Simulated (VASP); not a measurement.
Write the native input for VASP 6.6.1 that does the following.

| Item | Value |
| --- | --- |
| Task | single point |
| Functional | PBE |
| Potentials or basis | VASP PAW PBE potentials, release 64 (Pd, Sb) |
| Cutoff | 520 eV |
| k mesh | 2 × 2 × 2 |
| Occupations | fermi-dirac, width 0.1 eV |
| Spin | no spin polarisation |
| Dipole correction | no |
| Further INCAR settings | ALGO = Fast; EDIFF = 1e-06; NBANDS = 48 |

The structure of Sb7Pd4 (a cell with a defect) lies in POSCAR:

```
Sb7Pd4
1.0
    6.5316310000      0.0000000000      0.0000000000
    0.0000000000      6.5316310000      0.0000000000
    0.0000000000      0.0000000000      6.5316310000
Pd Sb
4 7
Direct
    0.0678989673      0.0321647074     -0.0281657062
    0.4646944997      0.0257473210      0.5681905484
    0.4717999226      0.4293624364     -0.0346712789
   -0.0292443036      0.5266699849      0.4709848122
    0.3430571935      0.3747765298      0.3613841627
    0.1227806653      0.6362646635      0.8432077685
    0.8605772433      0.1545323059      0.6230890875
    0.6006662042      0.6370820703      0.6200469684
    0.8605510630      0.3775257665      0.1008755700
    0.1193242545      0.8969793303      0.3607740547
    0.4844102491      0.0127467397      0.9849532223
```

One way to write it, as run:

INCAR

```
ALGO = Fast ; EDIFF = 1E-6
ENCUT = 520 ; GGA = PE
ISIF = 2 ; ISMEAR = -1
LASPH = T ; LCHARG = T
LELF = T ; LREAL = F
LVHAR = T ; LWAVE = F
NBANDS = 48 ; NELM = 100
PREC = Accurate ; SIGMA = 0.1
```

KPOINTS

```
k-points
0
Gamma
  2 2 2
```

Potentials or basis: VASP PAW PBE potentials, release 64 (Pd, Sb).

The run is started by

```console
$ cat potpaw_PBE.64/Pd/POTCAR potpaw_PBE.64/Sb/POTCAR > POTCAR
$ mpirun -np 1 vasp_std > vasp.out
```

Results of the run:

| Quantity | Value |
| --- | --- |
| Pressure | -1.7 GPa |
| Largest force | 0.016 eV/Å |
| Band gap on the k mesh | none (metal or under the smearing width) |

Caveat: the k mesh is coarse (spacing up to 0.48 Å⁻¹), so the values aren't converged.

Run time: 110 s on 1 thread of Intel(R) Xeon(R) Platinum 8488C (Sapphire Rapids), with other jobs on the host, peak memory 0.39 GiB.
